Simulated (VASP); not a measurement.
# KScO3 (Pm-3m) in VASP: single point with PBEsol

Aim: the single point of KScO3 with PBEsol.

Everything below comes from runs of VASP 6.6.1. Logs are shortened: lines on timing, memory, paths and dates and some standing lists are left out, and cuts for length are marked.

### 1 The cell of the first run

Symmetry: Pm-3m, No. 221, cubic system. The conventional cell has a = 4.102 Å, b = 4.102 Å, c = 4.102 Å, α = 90.00°, β = 90.00°, γ = 90.00°. Within 3.8 Å of K (site symmetry m-3m) lie 12 O at 2.90 Å and 8 Sc at 3.55 Å. Within 2.7 Å of Sc (site symmetry m-3m) lie 6 O at 2.05 Å. O (site symmetry 4/mmm) has 2 Sc at 2.05 Å within 2.7 Å.

### 2 Single point, PBEsol

The input, INCAR:

```
SYSTEM = KScO3
PREC = Accurate
ENCUT = 600
EDIFF = 1E-6
ISMEAR = 0
SIGMA = 0.1
LREAL = .FALSE.
LASPH = .TRUE.
NELM = 120
ALGO = Normal
ISIF = 2
LWAVE = .FALSE.
LCHARG = .FALSE.
GGA = PS
NBANDS = 27
GGA_COMPAT = .FALSE.
```

The input, KPOINTS:

```
Automatic mesh
0
G
  6 6 6
  0 0 0
```

The input, POSCAR:

```
KScO3
1.0
    4.1022195470      0.0000000000      0.0000000000
    0.0000000000      4.1022195470      0.0000000000
    0.0000000000      0.0000000000      4.1022195470
K Sc O
1 1 3
Direct
    0.0000000000      0.0000000000      0.0000000000
    0.5000000000      0.5000000000      0.5000000000
    0.5000000000      0.5000000000      0.0000000000
    0.5000000000      0.0000000000      0.5000000000
    0.0000000000      0.5000000000      0.5000000000
```

Potentials or basis: VASP PAW PBE potentials, release 64 (K_sv, Sc_sv, O).

The run is started by

```
> cat potpaw_PBE.64/K_sv/POTCAR potpaw_PBE.64/Sc_sv/POTCAR potpaw_PBE.64/O/POTCAR > POTCAR
> mpirun -np 1 vasp_std > vasp.out
```

OUTCAR:

```text
SYSTEM = KScO3
   PREC = Accurate
   ENCUT = 600
   EDIFF = 1E-6
   ISMEAR = 0
   LREAL = .FALSE.
   LASPH = .TRUE.
   NELM = 120
   ISIF = 2
   GGA = PS

 ion  position               nearest neighbor table
   1  0.000  0.000  0.000-   2 3.55   2 3.55   2 3.55   2 3.55   2 3.55   2 3.55   2 3.55   2 3.55

   2  0.500  0.500  0.500-   3 2.05   4 2.05   5 2.05   3 2.05   4 2.05   5 2.05   1 3.55   1 3.55
                             1 3.55   1 3.55   1 3.55   1 3.55   1 3.55   1 3.55
   3  0.500  0.500  0.000-   2 2.05   2 2.05
   4  0.500  0.000  0.500-   2 2.05   2 2.05
   5  0.000  0.500  0.500-   2 2.05   2 2.05

  LATTYP: Found a simple cubic cell.
 ALAT       =     4.1022195470

  Lattice vectors:

 A1 = (   4.1022195470,   0.0000000000,   0.0000000000)
 A2 = (   0.0000000000,   4.1022195470,   0.0000000000)
 A3 = (   0.0000000000,   0.0000000000,   4.1022195470)

Analysis of symmetry for initial positions (statically):
=====================================================================
 Subroutine PRICEL returns:
 Original cell was already a primitive cell.

 Routine SETGRP: Setting up the symmetry group for a
 simple cubic supercell.

 Subroutine GETGRP returns: Found 48 space group operations
 (whereof 48 operations were pure point group operations)
 out of a pool of 48 trial point group operations.

The static configuration has the point symmetry O_h .

Analysis of symmetry for dynamics (positions and initial velocities):
=====================================================================
 Subroutine PRICEL returns:
 Original cell was already a primitive cell.

 Routine SETGRP: Setting up the symmetry group for a
 simple cubic supercell.

 Subroutine GETGRP returns: Found 48 space group operations
 (whereof 48 operations were pure point group operations)
 out of a pool of 48 trial point group operations.

The dynamic configuration has the point symmetry O_h .

 Subroutine INISYM returns: Found 48 space group operations
 (whereof 48 operations are pure point group operations),
 and found     1 'primitive' translations

----------------------------------------------------------------------------------------

                                     Primitive cell

  volume of cell :      69.0330

  direct lattice vectors                    reciprocal lattice vectors
     4.102219547  0.000000000  0.000000000     0.243770473  0.000000000  0.000000000
     0.000000000  4.102219547  0.000000000     0.000000000  0.243770473  0.000000000
     0.000000000  0.000000000  4.102219547     0.000000000  0.000000000  0.243770473

  length of vectors
     4.102219547  4.102219547  4.102219547     0.243770473  0.243770473  0.243770473

  position of ions in fractional coordinates (direct lattice)
     0.000000000  0.000000000  0.000000000
     0.500000000  0.500000000  0.500000000
     0.500000000  0.500000000  0.000000000
     0.500000000  0.000000000  0.500000000
     0.000000000  0.500000000  0.500000000

  ion indices of the primitive-cell ions
   primitive index   ion index
                 1           1
                 2           2
                 3           3
                 4           4
                 5           5

----------------------------------------------------------------------------------------

 KPOINTS: Automatic mesh

Automatic generation of k-mesh.
 Grid dimensions read from file:
 generate k-points for:    6    6    6

 Generating k-lattice:

  Cartesian coordinates                     Fractional coordinates (reciprocal lattice)
     0.040628412  0.000000000  0.000000000     0.166666667  0.000000000  0.000000000
     0.000000000  0.040628412  0.000000000     0.000000000  0.166666667  0.000000000
     0.000000000  0.000000000  0.040628412     0.000000000  0.000000000  0.166666667

  Length of vectors
     0.040628412  0.040628412  0.040628412

  Shift w.r.t. Gamma in fractional coordinates (k-lattice)
     0.000000000  0.000000000  0.000000000

 Subroutine IBZKPT returns following result:
 ===========================================

 Found     20 irreducible k-points:

 Following reciprocal coordinates:
            Coordinates               Weight
  0.000000  0.000000  0.000000      1.000000
  0.166667  0.000000  0.000000      6.000000
  0.333333  0.000000  0.000000      6.000000
  0.500000  0.000000  0.000000      3.000000
  0.166667  0.166667  0.000000     12.000000
  0.333333  0.166667  0.000000     24.000000
[... 12 lines left out ...]
  0.500000  0.500000  0.333333      6.000000
  0.500000  0.500000  0.500000      1.000000
   k-points           NKPTS =     20   k-points in BZ     NKDIM =     20   number of bands    NBANDS=     27
   number of dos      NEDOS =    301   number of ions     NIONS =      5
   total plane-waves  NPLWV =  46656
   dimension x,y,z NGX =    36 NGY =   36 NGZ =   36
   dimension x,y,z NGXF=    72 NGYF=   72 NGZF=   72
   ions per type =               1   1   3
   NGX,Y,Z   is equivalent  to a cutoff of  14.59, 14.59, 14.59 a.u.
   NGXF,Y,Z  is equivalent  to a cutoff of  29.18, 29.18, 29.18 a.u.
 SYSTEM =  KScO3
   PREC   = accura    normal or accurate (medium, high low for compatibility)
   ISTART =      0    job   : 0-new  1-cont  2-samecut
   ICHARG =      2    charge: 1-file 2-atom 10-const
   ISPIN  =      1    spin polarized calculation?
   LNONCOLLINEAR =      F non collinear calculations
   LSORBIT =      F    spin-orbit coupling
   LASPH  =      T    aspherical Exc in radial PAW
   ENCUT  =  600.0 eV  44.10 Ry    6.64 a.u.   8.19  8.19  8.19*2*pi/ulx,y,z
   NELM   =    120;   NELMIN=  2; NELMDL= -5     # of ELM steps
   EDIFF  = 0.1E-05   stopping-criterion for ELM
   LREAL  =      F    real-space projection
   EDIFFG = 0.1E-04   stopping-criterion for IOM
   NSW    =      0    number of steps for IOM
   IBRION =     -1    ionic relax: 0-MD 1-quasi-New 2-CG
   NFREE  =      0    steps in history (QN), initial steepest desc. (CG)
   ISIF   =      2    stress and relaxation
   ISYM   =      2    0-nonsym 1-usesym 2-fastsym
   POTIM  = 0.5000    time-step for ionic-motion
   TEBEG  =    0.0;   TEEND  =   0.0 temperature during run
   PSTRESS=    0.0 pullay stress
   NELECT =      38.0000    total number of electrons
   NUPDOWN=      -1.0000    fix difference up-down
   EMIN   =  10.00;   EMAX   =-10.00  energy-range for DOS
   EFERMI =   0.00;   METHOD = LEGACY
   ISMEAR =     0;   SIGMA  =   0.10  broadening in eV -4-tet -1-fermi 0-gaus
   EFERMI_NEDOS =   21; number of points for ismear=-14 and -15
   IALGO  =     38    algorithm
   IMIX   =      4    mixing-type and parameters
     AMIX     =   0.40;   BMIX     =  1.00
     AMIX_MAG =   1.60;   BMIX_MAG =  1.00
  volume/ion in A,a.u.               =      13.81        93.17
  Fermi-wavevector in a.u.,A,eV,Ry     =   1.341685  2.535416 24.492090  1.800118
  Thomas-Fermi vector in A             =   2.469899
   LORBIT       =      0    0 simple, 1 ext, 2 COOP (PROOUT), +10 PAW based schemes
   GGA     = PS    functional components
   LHFCALC =     F    Hartree Fock is set to
   AEXX    =    0.0000 exact exchange contribution
   IVDW    =     0    specifies the selected vdW correction
   LEPSILON=     F    determine dielectric tensor
   LRPA    =     F    only Hartree local field effects (RPA)
 non-spin polarized calculation
 Gauss-broadening in eV      SIGMA  =   0.10
  energy-cutoff  :      600.00
  volume of cell :       69.03
 maximum number of plane-waves:      2325
 NGX is ok and might be reduce to    36
   NGX = 17   NGY = 17   NGZ = 17

 number of electron      37.9999989 magnetization

 Free energy of the ion-electron system (eV)
  ---------------------------------------------------
  ext. energy  EPLUGINS =         0.00000000
  ---------------------------------------------------
  free energy    TOTEN  =       -32.79902497 eV

  energy without entropy =      -32.77865808  energy(sigma->0) =      -32.78884152

 E-fermi :  -0.0396     XC(G=0): -10.3344

 val. band max:       -0.0926789844   @ k =   0.3333   0.1667   0.0000
 cond. band min:       0.0212470796   @ k =   0.5000   0.0000   0.0000
 fundamental gap:      0.1139260639
 Fermi energy:        -0.0395696354

 k-point     1 :       0.0000    0.0000    0.0000
  band No.  band energies     occupation
      1     -45.8021      2.00000
      2     -26.6038      2.00000
      3     -24.6593      2.00000
      4     -24.6593      2.00000
      5     -24.6593      2.00000
      6     -16.1089      2.00000
[... 19 lines left out ...]
     26       7.7305      0.00000
     27       8.6021      0.00000

 k-point     2 :       0.1667    0.0000    0.0000
  band No.  band energies     occupation
      1     -45.8014      2.00000
      2     -26.6014      2.00000
      3     -24.7041      2.00000
      4     -24.6582      2.00000
      5     -24.6582      2.00000
      6     -16.0511      2.00000
[... 19 lines left out ...]
     26       8.2518      0.00000
     27       8.8822      0.00000

 k-point     3 :       0.3333    0.0000    0.0000
  band No.  band energies     occupation
      1     -45.7999      2.00000
      2     -26.5968      2.00000
      3     -24.7907      2.00000
      4     -24.6560      2.00000
      5     -24.6560      2.00000
      6     -16.0036      2.00000
[... 19 lines left out ...]
     26       9.0443      0.00000
     27       9.4897      0.00000

 k-point     4 :       0.5000    0.0000    0.0000
  band No.  band energies     occupation
      1     -45.7992      2.00000
      2     -26.5945      2.00000
      3     -24.8326      2.00000
      4     -24.6548      2.00000
      5     -24.6548      2.00000
      6     -16.0005      2.00000
[... 19 lines left out ...]
     26       9.1765      0.00000
     27       9.8185      0.00000
[... 396 lines left out ...]
      4     -24.7886      2.00000
      5     -24.7874      2.00000
      6     -15.2306      2.00000
[... 19 lines left out ...]
     26      10.0650      0.00000
     27      10.4387      0.00000

 k-point    19 :       0.5000    0.5000    0.3333
  band No.  band energies     occupation
      1     -45.7943      2.00000
      2     -26.5688      2.00000
      3     -24.8316      2.00000
      4     -24.8316      2.00000
      5     -24.7866      2.00000
      6     -15.1425      2.00000
[... 19 lines left out ...]
     26       9.9891      0.00000
     27      10.5133      0.00000

 k-point    20 :       0.5000    0.5000    0.5000
  band No.  band energies     occupation
      1     -45.7936      2.00000
      2     -26.5662      2.00000
      3     -24.8301      2.00000
      4     -24.8301      2.00000
      5     -24.8301      2.00000
      6     -14.9491      2.00000
[... 19 lines left out ...]
     26       9.5716      0.00000
     27      10.9432      0.00000

------------------------ aborting loop because EDIFF is reached ----------------------------------------

  FORCE on cell =-STRESS in cart. coord.  units (eV):
  Direction    XX          YY          ZZ          XY          YZ          ZX
  --------------------------------------------------------------------------------------
  -------------------------------------------------------------------------------------
  Total        1.0726583      1.0726583      1.0726583     -0.0000000     -0.0000000     -0.0000000
  in kB       24.8951805     24.8951805     24.8951805     -0.0000000     -0.0000000     -0.0000000
  external PRESSURE =      24.8951805 kB  Pullay stress =       0.0000000 kB

 VOLUME and BASIS-vectors are now :
 -----------------------------------------------------------------------------
  energy-cutoff  :      600.00
  volume of cell :       69.03
      direct lattice vectors                 reciprocal lattice vectors
     4.102219547  0.000000000  0.000000000     0.243770473  0.000000000  0.000000000
     0.000000000  4.102219547  0.000000000     0.000000000  0.243770473  0.000000000
     0.000000000  0.000000000  4.102219547     0.000000000  0.000000000  0.243770473

 POSITION                                       TOTAL-FORCE (eV/Angst)
 -----------------------------------------------------------------------------------
      0.00000      0.00000      0.00000         0.000000      0.000000      0.000000
      2.05111      2.05111      2.05111         0.000000      0.000000      0.000000
      2.05111      2.05111      0.00000         0.000000      0.000000      0.000000
      2.05111      0.00000      2.05111         0.000000      0.000000      0.000000
      0.00000      2.05111      2.05111         0.000000      0.000000      0.000000
 -----------------------------------------------------------------------------------
    total drift:                                0.000000      0.000000      0.000000

  FREE ENERGIE OF THE ION-ELECTRON SYSTEM (eV)
  ---------------------------------------------------
  free  energy   TOTEN  =       -32.7990249674 eV

  energy  without entropy=      -32.7786580810  energy(sigma->0) =      -32.78884152
```

Wall time 48 s (1 thread of Intel Xeon 8481C, shared host); peak memory 0.22 GiB.

What came out:

```yaml
Free_energy: -32.7990 eV
Pressure: 2.5 GPa
Band_gap_on_the_k_mesh: zero (bands 19 and 20 overlap by 0.60 eV)
```

Caveat: the PAW data sets were made with another functional, which shifts forces and pressure a little.

The gap in the log of VASP goes by the Fermi energy; the results here count the filled bands.